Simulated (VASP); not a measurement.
# SrTl2 (P6_3/mmc) in VASP: single point with PBEsol

Aim: the single point of SrTl2 with PBEsol.

Program: VASP 6.6.1. These are calculated values, not measurements. Logs are shortened: lines on timing, memory, paths and dates and some standing lists are left out, and cuts for length are marked.

### Step 1. The cell of the first run

Symmetry: P6_3/mmc, No. 194, hexagonal system. The conventional cell has a = 5.074 Å, b = 5.074 Å, c = 8.217 Å, α = 90.00°, β = 90.00°, γ = 120.00°. Within 4.4 Å of Sr (site symmetry -6m2) lie 12 Tl at 3.37 to 3.82 Å and 2 Sr at 4.11 Å. Within 4.0 Å of Tl (site symmetry 3m) lie 4 Tl at 3.03 to 3.32 Å and 6 Sr at 3.37 to 3.82 Å.

### Step 2. Single point, PBEsol

File INCAR:

```
PREC     = Accurate       # precision mode
ENCUT    = 520            # plane-wave cutoff, eV
EDIFF    = 1E-6           # SCF threshold, eV
ISMEAR   = -1             # smearing method
SIGMA    = 0.05           # smearing width, eV
LREAL    = False          # projectors in reciprocal space
LASPH    = True           # aspherical terms in the spheres
NELM     = 80             # most SCF steps
ALGO     = Normal         # electronic algorithm
ISIF     = 2              # what is computed and relaxed
LWAVE    = False          # write WAVECAR
LCHARG   = False          # write CHGCAR
GGA      = PS             # functional
NBANDS   = 45             # bands
```

File KPOINTS:

```
regular mesh
0
Gamma
  5 5 3
```

File POSCAR:

```
SrTl2
1.0
    5.0740000000      0.0000000000      0.0000000000
   -2.5370000000      4.3942129000      0.0000000000
    0.0000000000      0.0000000000      8.2170000000
Sr Tl
2 4
Direct
    0.0000000000      0.0000000000      0.2500000000
    0.0000000000      0.0000000000      0.7500000000
    0.3333333333      0.6666666667      0.4520000000
    0.6666666667      0.3333333333      0.9520000000
    0.3333333333      0.6666666667      0.0480000000
    0.6666666667      0.3333333333      0.5480000000
```

Potentials or basis: VASP PAW PBE potentials, release 64 (Sr_sv, Tl_d).

The run is started by

```console
cat potpaw_PBE.64/Sr_sv/POTCAR potpaw_PBE.64/Tl_d/POTCAR > POTCAR
mpirun -np 1 vasp_std > vasp.out
```

OUTCAR:

```text
PREC = Accurate
   ENCUT = 520
   EDIFF = 1E-6
   ISMEAR = -1
   LREAL = False
   LASPH = True
   NELM = 80
   ISIF = 2
   GGA = PS

 ion  position               nearest neighbor table
   1  0.000  0.000  0.250-   3 3.37   5 3.37   3 3.37   5 3.37   3 3.37   5 3.37   4 3.82   6 3.82
                             4 3.82   6 3.82   4 3.82   6 3.82   2 4.11   2 4.11
   2  0.000  0.000  0.750-   4 3.37   6 3.37   4 3.37   6 3.37   4 3.37   6 3.37   5 3.82   3 3.82
                             3 3.82   5 3.82   3 3.82   5 3.82   1 4.11   1 4.11
   3  0.333  0.667  0.452-   6 3.03   6 3.03   6 3.03   5 3.32   1 3.37   1 3.37   1 3.37   2 3.82
                             2 3.82   2 3.82
   4  0.667  0.333  0.952-   5 3.03   5 3.03   5 3.03   6 3.32   2 3.37   2 3.37   2 3.37   1 3.82
                             1 3.82   1 3.82
   5  0.333  0.667  0.048-   4 3.03   4 3.03   4 3.03   3 3.32   1 3.37   1 3.37   1 3.37   2 3.82
                             2 3.82   2 3.82
   6  0.667  0.333  0.548-   3 3.03   3 3.03   3 3.03   4 3.32   2 3.37   2 3.37   2 3.37   1 3.82
                             1 3.82   1 3.82

  LATTYP: Found a hexagonal cell.
 ALAT       =     5.0740000000
 C/A-ratio  =     1.6194324005

  Lattice vectors:

 A1 = (   5.0740000000,   0.0000000000,   0.0000000000)
 A2 = (  -2.5370000000,   4.3942129000,   0.0000000000)
 A3 = (   0.0000000000,   0.0000000000,   8.2170000000)

Analysis of symmetry for initial positions (statically):
=====================================================================
 Subroutine PRICEL returns:
 Original cell was already a primitive cell.

 Routine SETGRP: Setting up the symmetry group for a
 hexagonal supercell.

 Subroutine GETGRP returns: Found 24 space group operations
 (whereof 12 operations were pure point group operations)
 out of a pool of 24 trial point group operations.

The static configuration has the point symmetry D_3d.
 The point group associated with its full space group is D_6h.

Analysis of symmetry for dynamics (positions and initial velocities):
=====================================================================
 Subroutine PRICEL returns:
 Original cell was already a primitive cell.

 Routine SETGRP: Setting up the symmetry group for a
 hexagonal supercell.

 Subroutine GETGRP returns: Found 24 space group operations
 (whereof 12 operations were pure point group operations)
 out of a pool of 24 trial point group operations.

The dynamic configuration has the point symmetry D_3d.
 The point group associated with its full space group is D_6h.

 Subroutine INISYM returns: Found 24 space group operations
 (whereof 12 operations are pure point group operations),
 and found     1 'primitive' translations

----------------------------------------------------------------------------------------

                                     Primitive cell

  volume of cell :     183.2082

  direct lattice vectors                    reciprocal lattice vectors
     5.074000000  0.000000000  0.000000000     0.197083169  0.113786021  0.000000000
    -2.537000000  4.394212900  0.000000000     0.000000000  0.227572041  0.000000000
     0.000000000  0.000000000  8.217000000     0.000000000  0.000000000  0.121698917

  length of vectors
     5.074000000  5.074000001  8.217000000     0.227572041  0.227572041  0.121698917

  position of ions in fractional coordinates (direct lattice)
     0.000000000  0.000000000  0.250000000
     0.000000000  0.000000000  0.750000000
     0.333333333  0.666666667  0.452000000
     0.666666667  0.333333333  0.952000000
     0.333333333  0.666666667  0.048000000
     0.666666667  0.333333333  0.548000000

  ion indices of the primitive-cell ions
   primitive index   ion index
                 1           1
                 2           2
                 3           3
                 4           4
                 5           5
                 6           6

----------------------------------------------------------------------------------------

 KPOINTS: regular mesh

Automatic generation of k-mesh.
 Grid dimensions read from file:
 generate k-points for:    5    5    3

 Generating k-lattice:

  Cartesian coordinates                     Fractional coordinates (reciprocal lattice)
     0.039416634  0.022757204  0.000000000     0.200000000 -0.000000000  0.000000000
     0.000000000  0.045514408  0.000000000     0.000000000  0.200000000  0.000000000
     0.000000000  0.000000000  0.040566306     0.000000000  0.000000000  0.333333333

  Length of vectors
     0.045514408  0.045514408  0.040566306

  Shift w.r.t. Gamma in fractional coordinates (k-lattice)
     0.000000000  0.000000000  0.000000000

 Subroutine IBZKPT returns following result:
 ===========================================

 Found     10 irreducible k-points:

 Following reciprocal coordinates:
            Coordinates               Weight
  0.000000  0.000000  0.000000      1.000000
  0.200000  0.000000  0.000000      6.000000
  0.400000  0.000000  0.000000      6.000000
  0.200000  0.200000  0.000000      6.000000
  0.400000  0.200000  0.000000      6.000000
  0.000000  0.000000  0.333333      2.000000
  0.200000  0.000000  0.333333     12.000000
  0.400000  0.000000  0.333333     12.000000
  0.200000  0.200000  0.333333     12.000000
  0.400000  0.200000  0.333333     12.000000
   k-points           NKPTS =     10   k-points in BZ     NKDIM =     10   number of bands    NBANDS=     45
   number of dos      NEDOS =    301   number of ions     NIONS =      6
   total plane-waves  NPLWV = 102400
   dimension x,y,z NGX =    40 NGY =   40 NGZ =   64
   dimension x,y,z NGXF=    80 NGYF=   80 NGZF=  128
   ions per type =               2   4
   NGX,Y,Z   is equivalent  to a cutoff of  13.11, 13.11, 12.95 a.u.
   NGXF,Y,Z  is equivalent  to a cutoff of  26.21, 26.21, 25.90 a.u.
 SYSTEM =  unknown system
   PREC   = accura    normal or accurate (medium, high low for compatibility)
   ISTART =      0    job   : 0-new  1-cont  2-samecut
   ICHARG =      2    charge: 1-file 2-atom 10-const
   ISPIN  =      1    spin polarized calculation?
   LNONCOLLINEAR =      F non collinear calculations
   LSORBIT =      F    spin-orbit coupling
   LASPH  =      T    aspherical Exc in radial PAW
   ENCUT  =  520.0 eV  38.22 Ry    6.18 a.u.   9.43  9.43 15.28*2*pi/ulx,y,z
   NELM   =     80;   NELMIN=  2; NELMDL= -5     # of ELM steps
   EDIFF  = 0.1E-05   stopping-criterion for ELM
   LREAL  =      F    real-space projection
   EDIFFG = 0.1E-04   stopping-criterion for IOM
   NSW    =      0    number of steps for IOM
   IBRION =     -1    ionic relax: 0-MD 1-quasi-New 2-CG
   NFREE  =      0    steps in history (QN), initial steepest desc. (CG)
   ISIF   =      2    stress and relaxation
   ISYM   =      2    0-nonsym 1-usesym 2-fastsym
   POTIM  = 0.5000    time-step for ionic-motion
   TEBEG  =    0.0;   TEEND  =   0.0 temperature during run
   PSTRESS=    0.0 pullay stress
   NELECT =      72.0000    total number of electrons
   NUPDOWN=      -1.0000    fix difference up-down
   EMIN   =  10.00;   EMAX   =-10.00  energy-range for DOS
   EFERMI =   0.00;   METHOD = LEGACY
   ISMEAR =    -1;   SIGMA  =   0.05  broadening in eV -4-tet -1-fermi 0-gaus
   EFERMI_NEDOS =   21; number of points for ismear=-14 and -15
   IALGO  =     38    algorithm
   IMIX   =      4    mixing-type and parameters
     AMIX     =   0.40;   BMIX     =  1.00
     AMIX_MAG =   1.60;   BMIX_MAG =  1.00
  volume/ion in A,a.u.               =      30.53       206.06
  Fermi-wavevector in a.u.,A,eV,Ry     =   1.199142  2.266050 19.564391  1.437942
  Thomas-Fermi vector in A             =   2.335013
   LORBIT       =      0    0 simple, 1 ext, 2 COOP (PROOUT), +10 PAW based schemes
   GGA     = PS    functional components
   LHFCALC =     F    Hartree Fock is set to
   AEXX    =    0.0000 exact exchange contribution
   IVDW    =     0    specifies the selected vdW correction
   LEPSILON=     F    determine dielectric tensor
   LRPA    =     F    only Hartree local field effects (RPA)
 non-spin polarized calculation
  energy-cutoff  :      520.00
  volume of cell :      183.21
 maximum number of plane-waves:      4955
 NGX is ok and might be reduce to    40
   NGX = 19   NGY = 19   NGZ = 31

 number of electron      72.0000002 magnetization

 Free energy of the ion-electron system (eV)
  ---------------------------------------------------
  ext. energy  EPLUGINS =         0.00000000
  ---------------------------------------------------
  free energy    TOTEN  =       -16.59014555 eV

  energy without entropy =      -16.57662928  energy(sigma->0) =      -16.58338741

 E-fermi :   5.1105     XC(G=0):  -9.7787

 val. band max:        4.9876044996   @ k =   0.2000   0.0000   0.0000
 cond. band min:       5.1525293097   @ k =   0.4000   0.0000   0.3333
 fundamental gap:      0.1649248101
 Fermi energy:         5.1105377364

 k-point     1 :       0.0000    0.0000    0.0000
  band No.  band energies     occupation
      1     -30.6217      2.00000
      2     -30.6129      2.00000
      3     -12.8101      2.00000
      4     -12.6833      2.00000
      5     -12.6833      2.00000
      6     -12.6624      2.00000
[... 37 lines left out ...]
     44       7.8396      0.00000
     45       8.8401      0.00000

 k-point     2 :       0.2000    0.0000    0.0000
  band No.  band energies     occupation
      1     -30.6214      2.00000
      2     -30.6126      2.00000
      3     -12.8043      2.00000
      4     -12.6987      2.00000
      5     -12.6851      2.00000
      6     -12.6725      2.00000
[... 37 lines left out ...]
     44       8.7614      0.00000
     45       8.8656      0.00000

 k-point     3 :       0.4000    0.0000    0.0000
  band No.  band energies     occupation
      1     -30.6207      2.00000
      2     -30.6122      2.00000
      3     -12.7953      2.00000
      4     -12.7224      2.00000
      5     -12.6892      2.00000
      6     -12.6880      2.00000
[... 325 lines left out ...]
     44       8.7499      0.00000
     45       9.2854      0.00000

 k-point    10 :       0.4000    0.2000    0.3333
  band No.  band energies     occupation
      1     -30.6184      2.00000
      2     -30.6142      2.00000
      3     -12.7501      2.00000
      4     -12.7121      2.00000
      5     -12.6977      2.00000
      6     -12.6926      2.00000
[... 37 lines left out ...]
     44       8.9377      0.00000
     45       9.5745      0.00000

------------------------ aborting loop because EDIFF is reached ----------------------------------------

  FORCE on cell =-STRESS in cart. coord.  units (eV):
  Direction    XX          YY          ZZ          XY          YZ          ZX
  --------------------------------------------------------------------------------------
  -------------------------------------------------------------------------------------
  Total        0.2067445      0.2067445     -0.3714324      0.0000000     -0.0000000      0.0000000
  in kB        1.8080055      1.8080055     -3.2482209      0.0000000     -0.0000000      0.0000000
  external PRESSURE =       0.1225967 kB  Pullay stress =       0.0000000 kB

 VOLUME and BASIS-vectors are now :
 -----------------------------------------------------------------------------
  energy-cutoff  :      520.00
  volume of cell :      183.21
      direct lattice vectors                 reciprocal lattice vectors
     5.074000000  0.000000000  0.000000000     0.197083169  0.113786021  0.000000000
    -2.537000000  4.394212900  0.000000000     0.000000000  0.227572041  0.000000000
     0.000000000  0.000000000  8.217000000     0.000000000  0.000000000  0.121698917

 POSITION                                       TOTAL-FORCE (eV/Angst)
 -----------------------------------------------------------------------------------
      0.00000      0.00000      2.05425        -0.000000      0.000000     -0.000000
      0.00000      0.00000      6.16275        -0.000000      0.000000      0.000000
     -0.00000      2.92948      3.71408        -0.000000      0.000000     -0.018441
      2.53700      1.46474      7.82258         0.000000     -0.000000     -0.018441
     -0.00000      2.92948      0.39442        -0.000000      0.000000      0.018441
      2.53700      1.46474      4.50292         0.000000     -0.000000      0.018441
 -----------------------------------------------------------------------------------
    total drift:                               -0.000000     -0.000000      0.000000

  FREE ENERGIE OF THE ION-ELECTRON SYSTEM (eV)
  ---------------------------------------------------
  free  energy   TOTEN  =       -16.5901455454 eV

  energy  without entropy=      -16.5766292791  energy(sigma->0) =      -16.58338741
```

Run time: 3.2 min. Hardware: 1 thread of Intel Xeon 8259CL, shared host; peak memory 0.33 GiB.

What came out:

```yaml
Free_energy: -16.5901 eV
Pressure: 0.0 GPa
Largest_force: 0.018 eV/Å
Band_gap_on_the_k_mesh: zero (bands 36 and 37 overlap by 0.64 eV)
```

Forces on the atoms (eV/Å):
```
Sr   0.000  0.000  0.000
Sr   0.000  0.000  0.000
Tl   0.000  0.000 -0.018
Tl   0.000  0.000 -0.018
Tl   0.000  0.000  0.018
Tl   0.000  0.000  0.018
```

Caveat: the PAW data sets were made with another functional, which shifts forces and pressure a little; spin-orbit coupling is left out, which moves the levels of the heavy elements.
